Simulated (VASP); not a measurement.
What does PBEsol GGA, VASP's PBE PAW potentials (set 64) run with VASP give for ZrB2 (AlB2 type)?

| Property | Result |
|---|---|
| space group | P6/mmm (191) |
| cell | a = b = 3.155 Å, c = 3.512 Å, α = β = 90.00°, γ = 120.00° |
| volume per atom | 10.09 Å³/atom |
| band gap (over mesh and band path) | none (metal, semimetal or under 0.01 eV) |
| Hill bulk modulus | 250 GPa |
| Hill shear modulus | 245 GPa |
| Poisson's ratio | 0.132 |
| density | 6.19 g/cm³ |
| optical Γ-point spectrum | 461 (×2), 478, 558, 784 (×2) cm⁻¹ |
| C11 | 584 GPa |
| C12 | 63.6 GPa |
| C13 | 126 GPa |
| C33 | 460 GPa |
| C44 | 270 GPa |
| C66 | 260 GPa |
Measured: a 3.170 Å (computed value off by -0.5 %), c 3.532 Å (computed value off by -0.6 %), as given by Yanhui Zhang et al., Acta Materialia (2020), arXiv:1911.03307. The calculation is for a static lattice, while the measured a, c hold thermal and zero-point effects, which are part of the difference. Finite-difference elastic constants of metals are sensitive to mesh and smearing; shear constants can be off by tens of GPa.

The compound is ZrB2 in the AlB2 type structure. It was relaxed first. Symmetry was kept, so distortions that lower it aren't found.
